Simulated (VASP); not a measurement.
# ScCu2 (I4/mmm) in VASP: a series of runs, part 3 of 3

VASP 6.6.1.

### 6 Single point, PBEsol

This run uses another cell than the first one, of 15.93 Å³/atom.

Contents of INCAR:

```
ALGO = Normal
EDIFF = 1E-7
ENCUT = 520
GGA = PS
ISIF = 2
ISMEAR = 0
LASPH = T
LCHARG = F
LREAL = F
LWAVE = F
NBANDS = 24
NELM = 100
PREC = Accurate
SIGMA = 0.1
```

Contents of KPOINTS:

```
k-points
0
Gamma
  12 12 12
```

Contents of POSCAR:

```
ScCu2
1.0
   -1.6752917904      1.6752917904      4.2578674352
    1.6752917904     -1.6752917904      4.2578674352
    1.6752917904      1.6752917904     -4.2578674352
Sc Cu
1 2
Direct
    0.0000000000      0.0000000000      0.0000000000
    0.6738450000      0.6738450000      0.0000000000
    0.3261550000      0.3261550000      0.0000000000
```

Potentials or basis: VASP PAW PBE potentials, release 64 (Sc_sv, Cu).

On the command line:

```sh
> cat potpaw_PBE.64/Sc_sv/POTCAR potpaw_PBE.64/Cu/POTCAR > POTCAR
> mpirun -np 1 vasp_std > vasp.out
```

OUTCAR:

```text
EDIFF = 1E-7
   ENCUT = 520
   GGA = PS
   ISIF = 2
   ISMEAR = 0
   LASPH = T
   LREAL = F
   NELM = 100
   PREC = Accurate

 ion  position               nearest neighbor table
   1  0.000  0.000  0.000-   2 2.78   3 2.78   3 2.79   2 2.79   2 2.79   2 2.79   3 2.79   3 2.79
                             2 2.79   3 2.79
   2  0.674  0.674  0.000-   3 2.70   3 2.70   3 2.70   3 2.70   1 2.78   1 2.79   1 2.79   1 2.79
                             1 2.79
   3  0.326  0.326  0.000-   2 2.70   2 2.70   2 2.70   2 2.70   1 2.78   1 2.79   1 2.79   1 2.79
                             1 2.79

  LATTYP: Found a body centered tetragonal cell.
 ALAT       =     3.3505835808
 C/A-ratio  =     2.5415676598

  Lattice vectors:

 A1 = (  -1.6752917904,   1.6752917904,   4.2578674352)
 A2 = (   1.6752917904,  -1.6752917904,   4.2578674352)
 A3 = (   1.6752917904,   1.6752917904,  -4.2578674352)

Analysis of symmetry for initial positions (statically):
=====================================================================
 Subroutine PRICEL returns:
 Original cell was already a primitive cell.

 Routine SETGRP: Setting up the symmetry group for a
 body centered tetragonal supercell.

 Subroutine GETGRP returns: Found 16 space group operations
 (whereof 16 operations were pure point group operations)
 out of a pool of 16 trial point group operations.

The static configuration has the point symmetry D_4h.

Analysis of symmetry for dynamics (positions and initial velocities):
=====================================================================
 Subroutine PRICEL returns:
 Original cell was already a primitive cell.

 Routine SETGRP: Setting up the symmetry group for a
 body centered tetragonal supercell.

 Subroutine GETGRP returns: Found 16 space group operations
 (whereof 16 operations were pure point group operations)
 out of a pool of 16 trial point group operations.
[... 118 lines left out ...]
   ISMEAR =     0;   SIGMA  =   0.10  broadening in eV -4-tet -1-fermi 0-gaus
   EFERMI_NEDOS =   21; number of points for ismear=-14 and -15
   IALGO  =     38    algorithm
   IMIX   =      4    mixing-type and parameters
     AMIX     =   0.40;   BMIX     =  1.00
     AMIX_MAG =   1.60;   BMIX_MAG =  1.00
  volume/ion in A,a.u.               =      15.93       107.52
  Fermi-wavevector in a.u.,A,eV,Ry     =   1.446889  2.734223 28.483619  2.093487
  Thomas-Fermi vector in A             =   2.564906
   LORBIT       =      0    0 simple, 1 ext, 2 COOP (PROOUT), +10 PAW based schemes
   GGA     = PS    functional components
   LHFCALC =     F    Hartree Fock is set to
   AEXX    =    0.0000 exact exchange contribution
   IVDW    =     0    specifies the selected vdW correction
   LEPSILON=     F    determine dielectric tensor
   LRPA    =     F    only Hartree local field effects (RPA)
 non-spin polarized calculation
 Gauss-broadening in eV      SIGMA  =   0.10
  energy-cutoff  :      520.00
  volume of cell :       47.80
 maximum number of plane-waves:      1301
   NGX = 19   NGY = 19   NGZ = 19

 number of electron      33.0000004 magnetization

 Free energy of the ion-electron system (eV)
  ---------------------------------------------------
  ext. energy  EPLUGINS =         0.00000000
  ---------------------------------------------------
  free energy    TOTEN  =       -15.85780537 eV

  energy without entropy =      -15.85053149  energy(sigma->0) =      -15.85416843

 E-fermi :   5.4868     XC(G=0): -11.5328

 val. band max:        5.4810768080   @ k =  -0.4167   0.1667  -0.0000
 cond. band min:       5.4957190010   @ k =  -0.0833   0.4167   0.0833
 fundamental gap:      0.0146421930
 Fermi energy:         5.4867699868

 k-point     1 :       0.0000    0.0000    0.0000
  band No.  band energies     occupation
      1     -43.8285      2.00000
      2     -22.5643      2.00000
      3     -22.4694      2.00000
      4     -22.4694      2.00000
      5      -2.0008      2.00000
      6       1.8535      2.00000
[... 637 lines left out ...]
     23      12.0954      0.00000
     24      13.2952      0.00000

 [... further k-points ...]

------------------------ aborting loop because EDIFF is reached ----------------------------------------

  FORCE on cell =-STRESS in cart. coord.  units (eV):
  Direction    XX          YY          ZZ          XY          YZ          ZX
  --------------------------------------------------------------------------------------
  -------------------------------------------------------------------------------------
  Total       -2.3842711     -2.3842711     -2.6369987      0.0000000      0.0000000      0.0000000
  in kB      -79.9158953    -79.9158953    -88.3868092      0.0000000      0.0000000      0.0000000
  external PRESSURE =     -82.7395332 kB  Pullay stress =       0.0000000 kB

 VOLUME and BASIS-vectors are now :
 -----------------------------------------------------------------------------
  energy-cutoff  :      520.00
  volume of cell :       47.80
      direct lattice vectors                 reciprocal lattice vectors
    -1.675291790  1.675291790  4.257867435     0.000000000  0.298455471  0.117429678
     1.675291790 -1.675291790  4.257867435     0.298455471  0.000000000  0.117429678
     1.675291790  1.675291790 -4.257867435     0.298455471  0.298455471  0.000000000

 POSITION                                       TOTAL-FORCE (eV/Angst)
 -----------------------------------------------------------------------------------
      0.00000      0.00000      0.00000         0.000000      0.000000      0.000000
      0.00000      0.00000      5.73829        -0.000000     -0.000000      0.020364
      0.00000      0.00000      2.77745        -0.000000     -0.000000     -0.020364
 -----------------------------------------------------------------------------------
    total drift:                                0.000000      0.000000     -0.000000

  FREE ENERGIE OF THE ION-ELECTRON SYSTEM (eV)
  ---------------------------------------------------
  free  energy   TOTEN  =       -15.8578053724 eV

  energy  without entropy=      -15.8505314946  energy(sigma->0) =      -15.85416843
```

OSZICAR:

```text
N       E                     dE             d eps       ncg     rms          rms(c)
DAV:   1     0.266438203695E+03    0.26644E+03   -0.14165E+04  7880   0.191E+03
DAV:   2    -0.143609801605E+01   -0.26787E+03   -0.25848E+03  7824   0.423E+02
DAV:   3    -0.188855671606E+02   -0.17449E+02   -0.16379E+02 10480   0.146E+02
DAV:   4    -0.191984210108E+02   -0.31285E+00   -0.31205E+00 11016   0.210E+01
DAV:   5    -0.192020540178E+02   -0.36330E-02   -0.36327E-02 11256   0.210E+00    0.161E+01
DAV:   6    -0.190396668518E+02    0.16239E+00   -0.37160E+01  8200   0.134E+02    0.111E+01
DAV:   7    -0.158995134989E+02    0.31402E+01   -0.10577E+01 10416   0.658E+01    0.119E+00
DAV:   8    -0.159000867173E+02   -0.57322E-03   -0.61947E-01 13184   0.987E+00    0.172E+00
DAV:   9    -0.158666025238E+02    0.33484E-01   -0.18366E-01 11424   0.922E+00    0.546E-01
DAV:  10    -0.158580690620E+02    0.85335E-02   -0.16659E-02 12512   0.239E+00    0.139E-01
DAV:  11    -0.158578098832E+02    0.25918E-03   -0.10112E-03 12720   0.503E-01    0.318E-02
DAV:  12    -0.158578125293E+02   -0.26460E-05   -0.15769E-04 13056   0.199E-01    0.210E-02
DAV:  13    -0.158578059713E+02    0.65580E-05   -0.37673E-05 12568   0.106E-01    0.375E-03
DAV:  14    -0.158578054576E+02    0.51369E-06   -0.15124E-06 11832   0.226E-02    0.215E-03
DAV:  15    -0.158578053724E+02    0.85205E-07   -0.20574E-07  5960   0.100E-02
   1 F= -.15857805E+02 E0= -.15854168E+02  d E =-.727388E-02
```

stdout:

```text
POSCAR found type information on POSCAR ScCu
 POSCAR found :  2 types and       3 ions
 scaLAPACK will be used
 -----------------------------------------------------------------------------
|                                                                             |
|                                                                             |
|     You enforced a specific xc type in the INCAR file but a different       |
|     I HOPE YOU KNOW WHAT YOU ARE DOING!                                     |
|                                                                             |
 -----------------------------------------------------------------------------

 LDA part: xc-table for (Slater+PW92), standard interpolation
 POSCAR, INCAR and KPOINTS ok, starting setup
 FFT: planning ... GRIDC
 FFT: planning ... GRID_SOFT
 FFT: planning ... GRID
 WAVECAR not read
 entering main loop
```

It took 3.5 min on 1 thread of Oxide Virtual Turin-like, shared host; peak memory 0.29 GiB.

What came out:

| Item | Value |
| --- | --- |
| Free energy | -15.8578 eV |
| Pressure | -8.3 GPa |
| Largest force | 0.020 eV/Å |
| Band gap on the k mesh | zero (an odd number of electrons rules out a gap without spin polarisation) |

Forces in eV/Å, atoms in the order of the input:
```
Sc   0.000  0.000  0.000
Cu   0.000  0.000  0.020
Cu   0.000  0.000 -0.020
```

Stress tensor (GPa, compression positive):
```
-7.99  0.00  0.00
 0.00 -7.99  0.00
 0.00  0.00 -8.84
```

Caveat: the cell stands under tension; the PAW data sets were made with another functional, which shifts forces and pressure a little.

### 7 Summary

```tsv
cell	gap on the mesh (eV)	pressure (GPa)	largest force (eV/Å)
a = 4.683 Å, angles 139.8, 139.8, 58.2°, 3 atoms	none	3.5	0.04
a = 4.732 Å, angles 139.8, 139.8, 58.2°, 3 atoms	none	-0.1	0.03
a = 4.780 Å, angles 139.8, 139.8, 58.2°, 3 atoms	none	-3.4	0.03
a = 4.827 Å, angles 139.8, 139.8, 58.2°, 3 atoms	none	-6.1	0.03
a = 4.873 Å, angles 139.8, 139.8, 58.2°, 3 atoms	none	-8.3	0.02
```

Alike in all rows: task single point; level PBEsol; potentials or basis VASP PAW PBE potentials, release 64 (Sc_sv, Cu); no spin polarisation; k mesh 12 × 12 × 12; cutoff (eV) 520; smearing gaussian 0.1 eV.

Caveats: the PAW data sets were made with another functional, which shifts forces and pressure a little; the cell stands under tension (at least some runs); the cell stands under pressure (at least some runs).

Absolute energies hang on the potentials; compare differences alone.

The gap in the log of VASP goes by the Fermi energy; the results here count the filled bands.